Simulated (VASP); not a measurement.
# BaHg (Pm-3m) in VASP: single point with PBEsol

Aim: the single point of BaHg with PBEsol.

Everything below comes from runs of VASP 6.6.1. Logs are shortened: lines on timing, memory, paths and dates and some standing lists are left out, and cuts for length are marked.

### 1 The cell of the first run

Symmetry: Pm-3m, No. 221, cubic system. The conventional cell has a = 3.733 Å, b = 3.733 Å, c = 3.733 Å, α = 90.00°, β = 90.00°, γ = 90.00°. Within 4.3 Å of Ba (site symmetry m-3m) lie 8 Hg at 3.23 Å and 6 Ba at 3.73 Å. Within 4.3 Å of Hg (site symmetry m-3m) lie 8 Ba at 3.23 Å and 6 Hg at 3.73 Å.

### 2 Single point, PBEsol

File INCAR:

```
ALGO = Normal ; EDIFF = 1E-6
ENCUT = 550 ; GGA = PS
GGA_COMPAT = F ; ISIF = 2
ISMEAR = -1 ; LASPH = T
LCHARG = T ; LELF = T
LREAL = F ; LVHAR = T
LWAVE = F ; NBANDS = 22
NELM = 120 ; PREC = Accurate
SIGMA = 0.1
```

File KPOINTS:

```
k-points
0
Gamma
  12 12 12
```

File POSCAR:

```
BaHg
1.0
    3.7327904391      0.0000000000      0.0000000000
    0.0000000000      3.7327904391      0.0000000000
    0.0000000000      0.0000000000      3.7327904391
Ba Hg
1 1
Direct
    0.0000000000      0.0000000000      0.0000000000
    0.5000000000      0.5000000000      0.5000000000
```

Potentials or basis: VASP PAW PBE potentials, release 64 (Ba_sv, Hg_sv_GW).

Run with:

```console
$ cat potpaw_PBE.64/Ba_sv/POTCAR potpaw_PBE.64/Hg_sv_GW/POTCAR > POTCAR
$ mpirun -np 1 vasp_std > vasp.out
```

OUTCAR:

```text
EDIFF = 1E-6
   ENCUT = 550
   GGA = PS
   ISIF = 2
   ISMEAR = -1
   LASPH = T
   LREAL = F
   NELM = 120
   PREC = Accurate

 ion  position               nearest neighbor table
   1  0.000  0.000  0.000-   2 3.23   2 3.23   2 3.23   2 3.23   2 3.23   2 3.23   2 3.23   2 3.23

   2  0.500  0.500  0.500-   1 3.23   1 3.23   1 3.23   1 3.23   1 3.23   1 3.23   1 3.23   1 3.23

  LATTYP: Found a simple cubic cell.
 ALAT       =     3.7327904391

  Lattice vectors:

 A1 = (   3.7327904391,   0.0000000000,   0.0000000000)
 A2 = (   0.0000000000,   3.7327904391,   0.0000000000)
 A3 = (   0.0000000000,   0.0000000000,   3.7327904391)

Analysis of symmetry for initial positions (statically):
=====================================================================
 Subroutine PRICEL returns:
 Original cell was already a primitive cell.

 Routine SETGRP: Setting up the symmetry group for a
 simple cubic supercell.

 Subroutine GETGRP returns: Found 48 space group operations
 (whereof 48 operations were pure point group operations)
 out of a pool of 48 trial point group operations.

The static configuration has the point symmetry O_h .

Analysis of symmetry for dynamics (positions and initial velocities):
=====================================================================
 Subroutine PRICEL returns:
 Original cell was already a primitive cell.

 Routine SETGRP: Setting up the symmetry group for a
 simple cubic supercell.

 Subroutine GETGRP returns: Found 48 space group operations
 (whereof 48 operations were pure point group operations)
 out of a pool of 48 trial point group operations.

The dynamic configuration has the point symmetry O_h .

 Subroutine INISYM returns: Found 48 space group operations
 (whereof 48 operations are pure point group operations),
 and found     1 'primitive' translations

----------------------------------------------------------------------------------------

                                     Primitive cell

  volume of cell :      52.0117

  direct lattice vectors                    reciprocal lattice vectors
     3.732790439  0.000000000  0.000000000     0.267896100  0.000000000  0.000000000
     0.000000000  3.732790439  0.000000000     0.000000000  0.267896100  0.000000000
     0.000000000  0.000000000  3.732790439     0.000000000  0.000000000  0.267896100

  length of vectors
     3.732790439  3.732790439  3.732790439     0.267896100  0.267896100  0.267896100

  position of ions in fractional coordinates (direct lattice)
     0.000000000  0.000000000  0.000000000
     0.500000000  0.500000000  0.500000000

  ion indices of the primitive-cell ions
   primitive index   ion index
                 1           1
                 2           2

----------------------------------------------------------------------------------------

 KPOINTS: k-points

Automatic generation of k-mesh.
 Grid dimensions read from file:
 generate k-points for:   12   12   12

 Generating k-lattice:

  Cartesian coordinates                     Fractional coordinates (reciprocal lattice)
     0.022324675  0.000000000  0.000000000     0.083333333  0.000000000  0.000000000
     0.000000000  0.022324675  0.000000000     0.000000000  0.083333333  0.000000000
     0.000000000  0.000000000  0.022324675     0.000000000  0.000000000  0.083333333

  Length of vectors
     0.022324675  0.022324675  0.022324675

  Shift w.r.t. Gamma in fractional coordinates (k-lattice)
     0.000000000  0.000000000  0.000000000

 Subroutine IBZKPT returns following result:
 ===========================================

 Found     84 irreducible k-points:

 Following reciprocal coordinates:
            Coordinates               Weight
  0.000000  0.000000  0.000000      1.000000
  0.083333  0.000000  0.000000      6.000000
  0.166667  0.000000  0.000000      6.000000
  0.250000  0.000000  0.000000      6.000000
  0.333333  0.000000  0.000000      6.000000
  0.416667  0.000000  0.000000      6.000000
[... 16 lines left out ...]
  0.333333  0.333333  0.000000     12.000000
  0.416667  0.333333  0.000000     24.000000
 [... further k-points ...]
   k-points           NKPTS =     84   k-points in BZ     NKDIM =     84   number of bands    NBANDS=     22
   number of dos      NEDOS =    301   number of ions     NIONS =      2
   total plane-waves  NPLWV =  27000
   dimension x,y,z NGX =    30 NGY =   30 NGZ =   30
   dimension x,y,z NGXF=    60 NGYF=   60 NGZF=   60
   ions per type =               1   1
   NGX,Y,Z   is equivalent  to a cutoff of  13.36, 13.36, 13.36 a.u.
   NGXF,Y,Z  is equivalent  to a cutoff of  26.72, 26.72, 26.72 a.u.
 SYSTEM =  unknown system
   PREC   = accura    normal or accurate (medium, high low for compatibility)
   ISTART =      0    job   : 0-new  1-cont  2-samecut
   ICHARG =      2    charge: 1-file 2-atom 10-const
   ISPIN  =      1    spin polarized calculation?
   LNONCOLLINEAR =      F non collinear calculations
   LSORBIT =      F    spin-orbit coupling
   LASPH  =      T    aspherical Exc in radial PAW
   ENCUT  =  550.0 eV  40.42 Ry    6.36 a.u.   7.14  7.14  7.14*2*pi/ulx,y,z
   NELM   =    120;   NELMIN=  2; NELMDL= -5     # of ELM steps
   EDIFF  = 0.1E-05   stopping-criterion for ELM
   LREAL  =      F    real-space projection
   EDIFFG = 0.1E-04   stopping-criterion for IOM
   NSW    =      0    number of steps for IOM
   IBRION =     -1    ionic relax: 0-MD 1-quasi-New 2-CG
   NFREE  =      0    steps in history (QN), initial steepest desc. (CG)
   ISIF   =      2    stress and relaxation
   ISYM   =      2    0-nonsym 1-usesym 2-fastsym
   POTIM  = 0.5000    time-step for ionic-motion
   TEBEG  =    0.0;   TEEND  =   0.0 temperature during run
   PSTRESS=    0.0 pullay stress
   NELECT =      30.0000    total number of electrons
   NUPDOWN=      -1.0000    fix difference up-down
   EMIN   =  10.00;   EMAX   =-10.00  energy-range for DOS
   EFERMI =   0.00;   METHOD = LEGACY
   ISMEAR =    -1;   SIGMA  =   0.10  broadening in eV -4-tet -1-fermi 0-gaus
   EFERMI_NEDOS =   21; number of points for ismear=-14 and -15
   IALGO  =     38    algorithm
   IMIX   =      4    mixing-type and parameters
     AMIX     =   0.40;   BMIX     =  1.00
     AMIX_MAG =   1.60;   BMIX_MAG =  1.00
  volume/ion in A,a.u.               =      26.01       175.50
  Fermi-wavevector in a.u.,A,eV,Ry     =   1.362746  2.575217 25.267069  1.857077
  Thomas-Fermi vector in A             =   2.489209
   LORBIT       =      0    0 simple, 1 ext, 2 COOP (PROOUT), +10 PAW based schemes
   GGA     = PS    functional components
   LHFCALC =     F    Hartree Fock is set to
   AEXX    =    0.0000 exact exchange contribution
   IVDW    =     0    specifies the selected vdW correction
   LEPSILON=     F    determine dielectric tensor
   LRPA    =     F    only Hartree local field effects (RPA)
 non-spin polarized calculation
  energy-cutoff  :      550.00
  volume of cell :       52.01
 maximum number of plane-waves:      1568
 NGX is ok and might be reduce to    30
   NGX = 15   NGY = 15   NGZ = 15

 number of electron      30.0000008 magnetization

 Free energy of the ion-electron system (eV)
  ---------------------------------------------------
  ext. energy  EPLUGINS =         0.00000000
  ---------------------------------------------------
  free energy    TOTEN  =        -3.18582548 eV

  energy without entropy =       -3.14642946  energy(sigma->0) =       -3.16612747

 E-fermi :   5.9907     XC(G=0): -11.0090

 val. band max:        5.9790987131   @ k =   0.5000   0.5000   0.1667
 cond. band min:       6.0180497745   @ k =   0.5000   0.5000   0.3333
 fundamental gap:      0.0389510613
 Fermi energy:         5.9907137728

 k-point     1 :       0.0000    0.0000    0.0000
  band No.  band energies     occupation
      1    -109.9536      2.00000
      2     -58.2237      2.00000
      3     -58.2237      2.00000
      4     -58.2237      2.00000
      5     -22.1344      2.00000
      6      -6.9170      2.00000
[... 14 lines left out ...]
     21      12.3255      0.00000
     22      12.3255      0.00000

 k-point     2 :       0.0833    0.0000    0.0000
  band No.  band energies     occupation
      1    -109.9536      2.00000
      2     -58.2239      2.00000
      3     -58.2237      2.00000
      4     -58.2237      2.00000
      5     -22.1251      2.00000
      6      -7.0547      2.00000
[... 14 lines left out ...]
     21      13.0251      0.00000
     22      13.0251      0.00000

 k-point     3 :       0.1667    0.0000    0.0000
  band No.  band energies     occupation
      1    -109.9536      2.00000
      2     -58.2242      2.00000
      3     -58.2236      2.00000
      4     -58.2236      2.00000
      5     -22.0994      2.00000
      6      -7.3986      2.00000
[... 14 lines left out ...]
     21      14.0079      0.00000
     22      14.0079      0.00000

 k-point     4 :       0.2500    0.0000    0.0000
  band No.  band energies     occupation
      1    -109.9536      2.00000
      2     -58.2249      2.00000
      3     -58.2236      2.00000
      4     -58.2236      2.00000
      5     -22.0639      2.00000
      6      -7.8118      2.00000
[... 14 lines left out ...]
     21      14.9720      0.00000
     22      14.9841      0.00000

 k-point     5 :       0.3333    0.0000    0.0000
  band No.  band energies     occupation
      1    -109.9536      2.00000
      2     -58.2255      2.00000
      3     -58.2236      2.00000
      4     -58.2236      2.00000
      5     -22.0280      2.00000
      6      -8.1790      2.00000
[... 417 lines left out ...]
 k-point    22 :       0.5000    0.2500    0.0000
  band No.  band energies     occupation
      1    -109.9536      2.00000
      2     -58.2259      2.00000
      3     -58.2247      2.00000
      4     -58.2235      2.00000
      5     -21.9328      2.00000
      6      -8.2872      2.00000
[... 14 lines left out ...]
     21      14.3191      0.00000
     22      15.4119      0.00000

 k-point    23 :       0.3333    0.3333    0.0000
  band No.  band energies     occupation
      1    -109.9536      2.00000
      2     -58.2253      2.00000
      3     -58.2253      2.00000
      4     -58.2236      2.00000
      5     -21.9348      2.00000
      6      -7.9631      2.00000
[... 14 lines left out ...]
     21      13.3976      0.00000
     22      14.9984      0.00000

 k-point    24 :       0.4167    0.3333    0.0000
  band No.  band energies     occupation
      1    -109.9536      2.00000
      2     -58.2257      2.00000
      3     -58.2253      2.00000
      4     -58.2235      2.00000
      5     -21.9115      2.00000
      6      -8.0979      2.00000
[... 14 lines left out ...]
     21      13.6436      0.00000
     22      14.4912      0.00000

 [... further k-points ...]

------------------------ aborting loop because EDIFF is reached ----------------------------------------

  FORCE on cell =-STRESS in cart. coord.  units (eV):
  Direction    XX          YY          ZZ          XY          YZ          ZX
  --------------------------------------------------------------------------------------
  -------------------------------------------------------------------------------------
  Total        5.2647029      5.2647029      5.2647029      0.0000000      0.0000000     -0.0000000
  in kB      162.1748926    162.1748926    162.1748926      0.0000000      0.0000000     -0.0000000
  external PRESSURE =     162.1748926 kB  Pullay stress =       0.0000000 kB

 VOLUME and BASIS-vectors are now :
 -----------------------------------------------------------------------------
  energy-cutoff  :      550.00
  volume of cell :       52.01
      direct lattice vectors                 reciprocal lattice vectors
     3.732790439  0.000000000  0.000000000     0.267896100  0.000000000  0.000000000
     0.000000000  3.732790439  0.000000000     0.000000000  0.267896100  0.000000000
     0.000000000  0.000000000  3.732790439     0.000000000  0.000000000  0.267896100

 POSITION                                       TOTAL-FORCE (eV/Angst)
 -----------------------------------------------------------------------------------
      0.00000      0.00000      0.00000         0.000000      0.000000      0.000000
      1.86640      1.86640      1.86640         0.000000      0.000000      0.000000
 -----------------------------------------------------------------------------------
    total drift:                                0.000000      0.000000      0.000000

  FREE ENERGIE OF THE ION-ELECTRON SYSTEM (eV)
  ---------------------------------------------------
  free  energy   TOTEN  =        -3.1858254792 eV

  energy  without entropy=       -3.1464294633  energy(sigma->0) =       -3.16612747
```

It took 35 s on 1 thread of Intel Xeon 6975P-C (Granite Rapids), shared host; peak memory 0.27 GiB.

What came out:

| Item | Value |
| --- | --- |
| Free energy | -3.1858 eV |
| Pressure | 16.2 GPa |
| Band gap on the k mesh | zero (bands 15 and 16 overlap by 3.58 eV) |

Levels at points of the mesh, in eV from the Fermi level:
| k point | band 12 | band 13 | band 14 | band 15 | band 16 | band 17 | band 18 | band 19 |
| --- | --- | --- | --- | --- | --- | --- | --- | --- |
| (0.00, 0.00, 0.00) | -7.60 | -7.60 | -7.18 | 0.68 | 0.68 | 5.28 | 5.28 | 5.28 |
| (0.50, 0.00, 0.00) | -7.44 | -7.44 | -3.91 | -2.45 | 0.47 | 1.51 | 1.51 | 5.97 |
| (0.50, 0.50, 0.00) | -7.85 | -7.23 | -5.13 | 1.31 | 1.31 | 1.59 | 4.39 | 4.39 |
| (0.50, 0.50, 0.50) | -7.21 | -7.21 | -2.76 | -2.26 | -2.26 | -2.26 | 8.48 | 8.48 |

Caveat: the cell stands under pressure; the PAW data sets were made with another functional, which shifts forces and pressure a little; spin-orbit coupling is left out, which moves the levels of the heavy elements.

The gap in the log of VASP goes by the Fermi energy; the results here count the filled bands.